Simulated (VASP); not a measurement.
# ZrPt3 (P1) in VASP: notebook

The runs below take ZrPt3 through single point, with r2SCAN+D4.

All numbers are computed with VASP 6.6.1; they aren't measurements. Logs are shortened: lines on timing, memory, paths and dates and some standing lists are left out, and cuts for length are marked.

### Step 1. The cell of the first run

The typed cell holds 4 atoms: a = 3.992 Å, b = 4.031 Å, c = 3.996 Å, α = 91.07°, β = 90.11°, γ = 90.04°.

### Step 2. Single point, r2SCAN+D4

POSCAR

```
ZrPt3
1.0
    3.9921341779     -0.0015873456     -0.0038835058
   -0.0015873456      4.0304501043     -0.0376370617
   -0.0038835058     -0.0376370617      3.9953388190
Zr Pt
1 3
Direct
    0.9967300000      0.9861900000      0.0070900000
    0.0297500000      0.4898000000      0.4875100000
    0.4797600000      0.0270100000      0.5122200000
    0.5229500000      0.4460600000      0.0437100000
```

INCAR.step1

```
SYSTEM = ZrPt3
ALGO     = Normal         ! electronic algorithm
EDIFF    = 1E-4           ! SCF threshold, eV
ENCUT    = 520            ! plane-wave cutoff, eV
GGA      = PE             ! functional
ISMEAR   = -1             ! smearing method
LASPH    = .True.         ! aspherical terms in the spheres
LCHARG   = .False.        ! write CHGCAR
LREAL    = .False.        ! projectors in reciprocal space
LWAVE    = .True.         ! write WAVECAR
NBANDS   = 29             ! bands
NELM     = 80             ! most SCF steps
PREC     = Accurate       ! precision mode
SIGMA    = 0.05           ! smearing width, eV
```

INCAR.step2

```
SYSTEM = ZrPt3
ALGO     = Normal         ! electronic algorithm
EDIFF    = 1E-6           ! SCF threshold, eV
ENCUT    = 520            ! plane-wave cutoff, eV
ISIF     = 2              ! what is computed and relaxed
ISMEAR   = -1             ! smearing method
ISTART   = 1            
IVDW     = 13             ! dispersion correction
LASPH    = .True.         ! aspherical terms in the spheres
LCHARG   = .True.         ! write CHGCAR
LELF     = .True.         ! ELF
LMIXTAU  = .True.       
LREAL    = .False.        ! projectors in reciprocal space
LVHAR    = .True.       
LWAVE    = .False.        ! write WAVECAR
METAGGA  = R2SCAN         ! meta-GGA
NBANDS   = 29             ! bands
NELM     = 80             ! most SCF steps
PREC     = Accurate       ! precision mode
SIGMA    = 0.05           ! smearing width, eV
VDW_A1   = 0.51559235   
VDW_A2   = 5.77342911   
VDW_S6   = 1.0          
VDW_S8   = 0.6018749
```

KPOINTS

```
k-points
0
Gamma
  4 4 4
  0 0 0
```

Potentials or basis: VASP PAW PBE potentials, release 64 (Zr_sv, Pt).

Run with:

```console
> cat potpaw_PBE.64/Zr_sv/POTCAR potpaw_PBE.64/Pt/POTCAR > POTCAR
> cp INCAR.step1 INCAR
> mpirun -np 1 vasp_std > vasp.out
> cp INCAR.step2 INCAR
> mpirun -np 1 vasp_std > vasp.out
```

OUTCAR:

```text
SYSTEM = ZrPt3
   EDIFF = 1E-6
   ENCUT = 520
   ISIF = 2
   ISMEAR = -1
   ISTART = 1
   IVDW = 13
   LASPH = .True.
   LREAL = .False.
   METAGGA = R2SCAN
   NELM = 80
   PREC = Accurate

 ion  position               nearest neighbor table
   1  0.997  0.986  0.007-   4 2.65   2 2.77   3 2.77   3 2.79   2 2.80   4 2.80   2 2.86   3 2.86
                             4 2.89   3 2.89   2 2.93   4 3.03
   2  0.030  0.490  0.488-   3 2.59   4 2.66   4 2.69   1 2.77   1 2.80   3 2.81   1 2.86   3 2.88
                             1 2.93   4 2.97   4 3.02   3 3.09
   3  0.480  0.027  0.512-   4 2.55   2 2.59   4 2.69   1 2.77   1 2.79   2 2.81   1 2.86   2 2.88
                             1 2.89   4 2.98   2 3.09   4 3.20
   4  0.523  0.446  0.044-   3 2.55   1 2.65   2 2.66   2 2.69   3 2.69   1 2.80   1 2.89   2 2.97
                             3 2.98   2 3.02   1 3.03   3 3.20

  LATTYP: Found a triclinic cell.
 ALAT       =     5.6707956326
 B/A-ratio  =     0.7039817057
 C/A-ratio  =     1.0101529396
 COS(alpha) =     0.0008033432
 COS(beta)  =     0.5099792140
 COS(gamma) =     0.7034256442

  Lattice vectors:

 A1 = (   3.9905468323,   4.0288627587,  -0.0415205675)
 A2 = (   3.9921341779,  -0.0015873456,  -0.0038835058)
 A3 = (   0.0022961602,   4.0680871660,  -4.0329758807)

Analysis of symmetry for initial positions (statically):
=====================================================================
 Subroutine PRICEL returns:
 Original cell was already a primitive cell.

 Routine SETGRP: Setting up the symmetry group for a
 triclinic supercell.

 Subroutine GETGRP returns: Found  1 space group operations
 (whereof  1 operations were pure point group operations)
 out of a pool of  2 trial point group operations.

The static configuration has the point symmetry C_1 .

Analysis of symmetry for dynamics (positions and initial velocities):
=====================================================================
 Subroutine PRICEL returns:
 Original cell was already a primitive cell.

 Routine SETGRP: Setting up the symmetry group for a
 triclinic supercell.

 Subroutine GETGRP returns: Found  1 space group operations
 (whereof  1 operations were pure point group operations)
 out of a pool of  2 trial point group operations.

The dynamic configuration has the point symmetry C_1 .

 Subroutine INISYM returns: Found  1 space group operations
 (whereof  1 operations are pure point group operations),
 and found     1 'primitive' translations

----------------------------------------------------------------------------------------

                                     Primitive cell
[... 98 lines left out ...]
   NSW    =      0    number of steps for IOM
   IBRION =     -1    ionic relax: 0-MD 1-quasi-New 2-CG
   NFREE  =      0    steps in history (QN), initial steepest desc. (CG)
   ISIF   =      2    stress and relaxation
   ISYM   =      2    0-nonsym 1-usesym 2-fastsym
   POTIM  = 0.5000    time-step for ionic-motion
   TEBEG  =    0.0;   TEEND  =   0.0 temperature during run
   PSTRESS=    0.0 pullay stress
   NELECT =      42.0000    total number of electrons
   NUPDOWN=      -1.0000    fix difference up-down
   EMIN   =  10.00;   EMAX   =-10.00  energy-range for DOS
   EFERMI =   0.00;   METHOD = LEGACY
   ISMEAR =    -1;   SIGMA  =   0.05  broadening in eV -4-tet -1-fermi 0-gaus
   EFERMI_NEDOS =   21; number of points for ismear=-14 and -15
   IALGO  =     38    algorithm
   IMIX   =      4    mixing-type and parameters
     AMIX     =   0.40;   BMIX     =  1.00
     AMIX_MAG =   1.60;   BMIX_MAG =  1.00
  volume/ion in A,a.u.               =      16.07       108.45
  Fermi-wavevector in a.u.,A,eV,Ry     =   1.420583  2.684513 27.457334  2.018057
  Thomas-Fermi vector in A             =   2.541483
   LORBIT       =      0    0 simple, 1 ext, 2 COOP (PROOUT), +10 PAW based schemes
   METAGGA = R2SCAN    functional components
   LHFCALC =     F    Hartree Fock is set to
   AEXX    =    0.0000 exact exchange contribution
   IVDW    =    13    specifies the selected vdW correction
   LEPSILON=     F    determine dielectric tensor
   LRPA    =     F    only Hartree local field effects (RPA)
 non-spin polarized calculation
  energy-cutoff  :      520.00
  volume of cell :       64.28
 maximum number of plane-waves:      1755
 NGX is ok and might be reduce to    30
   NGX = 15   NGY = 15   NGZ = 15

 number of electron      42.0000001 magnetization

 Free energy of the ion-electron system (eV)
  ---------------------------------------------------
  ext. energy  EPLUGINS =         0.00000000
  ---------------------------------------------------
  free energy    TOTEN  =      -180.91955190 eV

  energy without entropy =     -180.91701503  energy(sigma->0) =     -180.91828347

 E-fermi :  11.8790     XC(G=0): -14.1358

 val. band max:       11.8574632439   @ k =   0.5000   0.5000   0.5000
 cond. band min:      11.9033891739   @ k =   0.5000   0.5000   0.5000
 fundamental gap:      0.0459259299
 Fermi energy:        11.8790341488

 k-point     1 :       0.0000    0.0000    0.0000
  band No.  band energies     occupation
      1     -39.6757      2.00000
      2     -17.0262      2.00000
      3     -17.0090      2.00000
      4     -16.9980      2.00000
      5       1.6320      2.00000
      6       4.3242      2.00000
[... 757 lines left out ...]
     28      17.1708      0.00000
     29      19.4726      0.00000

 [... further k-points ...]

------------------------ aborting loop because EDIFF is reached ----------------------------------------

  DFT-D4 for vdW energy calculation

  Edisp (eV):   -0.80775

  FORCE on cell =-STRESS in cart. coord.  units (eV):
  Direction    XX          YY          ZZ          XY          YZ          ZX
  --------------------------------------------------------------------------------------
  -------------------------------------------------------------------------------------
  Total       3.88202     4.02518     4.57300    -1.33270    -0.61538    -0.18396
  in kB      96.75965   100.32793   113.98248   -33.21761   -15.33834    -4.58523
  external pressure =      103.69 kB  Pullay stress =        0.00 kB

 VOLUME and BASIS-vectors are now :
 -----------------------------------------------------------------------------
  energy-cutoff  :      520.00
  volume of cell :       64.28
      direct lattice vectors                 reciprocal lattice vectors
     3.992134178 -0.001587346 -0.003883506     0.250492860  0.000100936  0.000244432
    -0.001587346  4.030450104 -0.037637062     0.000100936  0.248133115  0.002337572
    -0.003883506 -0.037637062  3.995338819     0.000244432  0.002337572  0.250313922

 POSITION                                       TOTAL-FORCE (eV/Angst)
 -----------------------------------------------------------------------------------
      3.97749      3.97294     -0.01266         0.199685     -0.676274     -0.190806
      0.11610      1.95572      1.92922        -1.522954      1.060323      1.680918
      1.91323      0.08882      2.04361         1.542450     -3.154304      0.870945
      2.08681      1.79535      0.15582        -0.219180      2.770255     -2.361058
 -----------------------------------------------------------------------------------
    total drift:                                0.000023     -0.000027      0.000020

  FREE ENERGIE OF THE ION-ELECTRON SYSTEM (eV)
  ---------------------------------------------------
  free  energy   TOTEN  =      -181.7273030343 eV

  energy  without entropy=     -181.7247661623  energy(sigma->0) =     -181.72603460
```

OSZICAR.step1:

```text
N       E                     dE             d eps       ncg     rms          rms(c)
DAV:   1     0.308970219566E+03    0.30897E+03   -0.22298E+04  2088   0.144E+03
DAV:   2    -0.180925749395E+02   -0.32706E+03   -0.31412E+03  2312   0.353E+02
DAV:   3    -0.313911777139E+02   -0.13299E+02   -0.13079E+02  2902   0.643E+01
DAV:   4    -0.317491669688E+02   -0.35799E+00   -0.35731E+00  2724   0.899E+00
DAV:   5    -0.317563209320E+02   -0.71540E-02   -0.71536E-02  2583   0.118E+00    0.250E+01
DAV:   6    -0.304173090656E+02    0.13390E+01   -0.26588E+00  2143   0.106E+01    0.116E+01
DAV:   7    -0.301663046020E+02    0.25100E+00   -0.93948E-01  2516   0.593E+00    0.327E+00
DAV:   8    -0.301270181828E+02    0.39286E-01   -0.18843E-01  2315   0.268E+00    0.186E+00
DAV:   9    -0.301250943239E+02    0.19239E-02   -0.26447E-02  2336   0.131E+00    0.476E-01
DAV:  10    -0.301239489074E+02    0.11454E-02   -0.48500E-03  2276   0.666E-01    0.208E-01
DAV:  11    -0.301237999817E+02    0.14893E-03   -0.24186E-04  1395   0.139E-01    0.355E-02
DAV:  12    -0.301238090437E+02   -0.90619E-05   -0.49925E-05  1184   0.543E-02
   1 F= -.30123809E+02 E0= -.30122301E+02  d E =-.301676E-02
```

Wall time 1.7 min (1 thread of Intel Xeon 6975P-C (Granite Rapids), shared host); peak memory 0.21 GiB.

Results:

* Free energy: -181.7273 eV
* Pressure: 10.4 GPa
* Largest force: 3.646 eV/Å
* Band gap on the k mesh: zero (bands 21 and 22 overlap by 1.62 eV)
* Dispersion energy per atom: -0.202 eV

Forces on the atoms (eV/Å):
```
Zr   0.200 -0.676 -0.191
Pt  -1.523  1.060  1.681
Pt   1.542 -3.154  0.871
Pt  -0.219  2.770 -2.361
```

Stress tensor (GPa, compression positive):
```
 9.68 -3.32 -0.46
-3.32 10.03 -1.53
-0.46 -1.53 11.40
```

Levels at points of the mesh, in eV from the Fermi level:
```csv
k point,band 18,band 19,band 20,band 21,band 22,band 23,band 24,band 25
"(0.00, 0.00, 0.00)",-0.72,-0.55,-0.52,1.59,1.69,2.01,2.67,2.75
"(0.50, 0.00, 0.00)",-2.89,-2.36,-1.92,-1.01,0.37,0.88,1.56,2.06
"(0.00, 0.50, 0.00)",-2.91,-2.20,-1.87,-0.72,0.38,0.63,1.56,1.93
"(0.50, 0.50, 0.00)",-3.01,-2.90,-2.55,-2.11,0.87,0.93,1.10,1.26
"(0.00, 0.00, 0.50)",-2.67,-2.30,-1.91,-0.75,0.17,0.74,1.50,1.91
"(0.50, 0.00, 0.50)",-3.15,-3.01,-2.41,-1.97,0.73,0.88,1.25,1.42
"(0.00, 0.50, 0.50)",-3.27,-2.96,-2.42,-2.30,0.63,0.92,1.23,1.40
"(0.50, 0.50, 0.50)",-1.21,-1.19,-0.70,-0.19,-0.02,0.02,1.40,1.53
```

Caveat: the k points lie up to 0.39 Å⁻¹ apart, too coarse for converged energies and pressures of a metal; the PAW data sets were made with another functional, which shifts forces and pressure a little; spin-orbit coupling is left out, which moves the levels of the heavy elements.

### Step 3. Single point, r2SCAN+D4

This run uses another cell than the first one, of 16.15 Å³/atom.

POSCAR

```
ZrPt3
1.0
    3.9988100000     -0.0015900000     -0.0038900000
   -0.0015900000      4.0371900000     -0.0377000000
   -0.0038900000     -0.0377000000      4.0020200000
Zr Pt
1 3
Direct
    0.9967300000      0.9861900000      0.0070900000
    0.0297500000      0.4898000000      0.4875100000
    0.4797600000      0.0270100000      0.5122200000
    0.5229500000      0.4460600000      0.0437100000
```

INCAR.step1

```
PREC     = Accurate       # precision mode
ENCUT    = 520            # plane-wave cutoff, eV
ISMEAR   = -1             # smearing method
SIGMA    = 0.05           # smearing width, eV
LREAL    = F              # projectors in reciprocal space
LASPH    = T              # aspherical terms in the spheres
NELM     = 80             # most SCF steps
NBANDS   = 29             # bands
GGA      = PE             # functional
ALGO     = Normal         # electronic algorithm
EDIFF    = 1E-4           # SCF threshold, eV
LWAVE    = T              # write WAVECAR
LCHARG   = F              # write CHGCAR
```

INCAR.step2

```
PREC     = Accurate       # precision mode
ENCUT    = 520            # plane-wave cutoff, eV
EDIFF    = 1E-7           # SCF threshold, eV
ISMEAR   = -1             # smearing method
SIGMA    = 0.05           # smearing width, eV
LREAL    = F              # projectors in reciprocal space
LASPH    = T              # aspherical terms in the spheres
NELM     = 80             # most SCF steps
ALGO     = Normal         # electronic algorithm
ISIF     = 2              # what is computed and relaxed
LWAVE    = F              # write WAVECAR
LCHARG   = F              # write CHGCAR
METAGGA  = R2SCAN         # meta-GGA
LMIXTAU  = T            
IVDW     = 13             # dispersion correction
VDW_S6   = 1.0          
VDW_S8   = 0.6018749    
VDW_A1   = 0.51559235   
VDW_A2   = 5.77342911   
NBANDS   = 29             # bands
ISTART   = 1
```

KPOINTS

```
regular mesh
0
Gamma
  4 4 4
```

Potentials or basis: VASP PAW PBE potentials, release 64 (Zr_sv, Pt).

Run with:

```console
> cat potpaw_PBE.64/Zr_sv/POTCAR potpaw_PBE.64/Pt/POTCAR > POTCAR
> cp INCAR.step1 INCAR
> mpirun -np 1 vasp_std > vasp.out
> cp INCAR.step2 INCAR
> mpirun -np 1 vasp_std > vasp.out
```

It took 1.9 min on 1 thread of Intel Xeon 6975P-C (Granite Rapids), shared host; peak memory 0.2 GiB.

Results (log left out):

| Quantity | Value |
| --- | --- |
| Free energy | -181.7469 eV |
| Pressure | 9.0 GPa |
| Largest force | 3.565 eV/Å |
| Band gap on the k mesh | zero (bands 21 and 22 overlap by 1.61 eV) |
| Dispersion energy per atom | -0.201 eV |

Forces on the atoms (eV/Å):
```
Zr   0.196 -0.655 -0.183
Pt  -1.491  1.037  1.641
Pt   1.507 -3.087  0.853
Pt  -0.213  2.705 -2.311
```

Stress tensor (GPa, compression positive):
```
 8.28 -3.26 -0.45
-3.26  8.64 -1.51
-0.45 -1.51  9.98
```

Levels at points of the mesh, in eV from the Fermi level:
| k point | band 17 | band 18 | band 19 | band 20 | band 21 | band 22 | band 23 | band 24 | band 25 | band 26 |
| --- | --- | --- | --- | --- | --- | --- | --- | --- | --- | --- |
| (0.00, 0.00, 0.00) | -1.18 | -0.72 | -0.56 | -0.52 | 1.59 | 1.68 | 2.01 | 2.65 | 2.74 | 3.88 |
| (0.50, 0.00, 0.00) | -3.04 | -2.87 | -2.34 | -1.91 | -1.01 | 0.37 | 0.87 | 1.55 | 2.06 | 3.82 |
| (0.00, 0.50, 0.00) | -2.96 | -2.89 | -2.18 | -1.86 | -0.72 | 0.38 | 0.63 | 1.55 | 1.92 | 3.88 |
| (0.50, 0.50, 0.00) | -3.26 | -2.99 | -2.88 | -2.54 | -2.09 | 0.86 | 0.92 | 1.09 | 1.26 | 1.91 |
| (0.00, 0.00, 0.50) | -2.80 | -2.66 | -2.29 | -1.90 | -0.75 | 0.17 | 0.74 | 1.49 | 1.91 | 3.74 |
| (0.50, 0.00, 0.50) | -3.32 | -3.13 | -2.99 | -2.39 | -1.96 | 0.72 | 0.88 | 1.24 | 1.41 | 1.98 |
| (0.00, 0.50, 0.50) | -3.29 | -3.25 | -2.94 | -2.41 | -2.29 | 0.63 | 0.91 | 1.23 | 1.39 | 2.04 |
| (0.50, 0.50, 0.50) | -1.37 | -1.21 | -1.18 | -0.69 | -0.18 | -0.02 | 0.02 | 1.39 | 1.52 | 1.58 |

Caveat: the k points lie up to 0.39 Å⁻¹ apart, too coarse for converged energies and pressures of a metal; the PAW data sets were made with another functional, which shifts forces and pressure a little; spin-orbit coupling is left out, which moves the levels of the heavy elements.
